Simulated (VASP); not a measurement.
## Cs2LiYF6: single point with r2SCAN

Cs2LiYF6:

```
Cs Li Y F
1.0
     0.00000    4.48083    4.48083
     4.48083    0.00000    4.48083
     4.48083    4.48083    0.00000
Cs Li Y F
2 1 1 6
Cartesian
  2.2404 2.2404 2.2404
  6.7212 6.7212 6.7212
  4.4808 4.4808 4.4808
  0.0000 0.0000 0.0000
  4.4808 4.4808 2.2110
  4.4808 4.4808 6.7506
  4.4808 2.2110 4.4808
  4.4808 6.7506 4.4808
  2.2110 4.4808 4.4808
  6.7506 4.4808 4.4808
```

- Program: VASP 6.6.1
- Task: single point
- Functional: r2SCAN
- Potentials or basis: VASP PAW PBE potentials, release 64 (Cs_sv, Li_sv, Y_sv, F)
- Cutoff: 830 eV
- k mesh: 4 × 4 × 4
- Occupations: methfessel-paxton, width 0.1 eV
- Spin: no spin polarisation

| Item | Value |
| --- | --- |
| Pressure | -2.4 GPa |
| Largest force | 0.162 eV/Å |
| Band gap on the k mesh | 8.17 eV |

Forces in eV/Å, atoms in the order of the input:
```
Cs   0.000  0.000  0.000
Cs   0.000  0.000  0.000
Li   0.000  0.000  0.000
Y    0.000  0.000  0.000
F    0.000  0.000 -0.162
F    0.000  0.000  0.162
F    0.000 -0.162  0.000
F    0.000  0.162  0.000
F   -0.162  0.000  0.000
F    0.162  0.000  0.000
```

Levels at points of the mesh, in eV from the valence-band top:
| k point | band 35 | band 36 | band 37 | band 38 | band 39 | band 40 |
| --- | --- | --- | --- | --- | --- | --- |
| (0.00, 0.00, 0.00) | 0.00 | 0.00 | 0.00 | 8.17 | 8.65 | 8.65 |
| (0.50, 0.00, 0.00) | -0.12 | -0.12 | -0.12 | 8.70 | 8.70 | 8.82 |
| (0.50, 0.50, 0.00) | -0.15 | -0.15 | -0.01 | 8.81 | 8.84 | 8.84 |

Run time: 5.3 min on 1 thread of Intel(R) Xeon(R) 6975P-C (Granite Rapids), with other jobs on the host, peak memory 0.65 GiB.

Caveat: the PAW data sets were made with another functional, which shifts forces and pressure a little; spin-orbit coupling is left out, which moves the levels of the heavy elements.
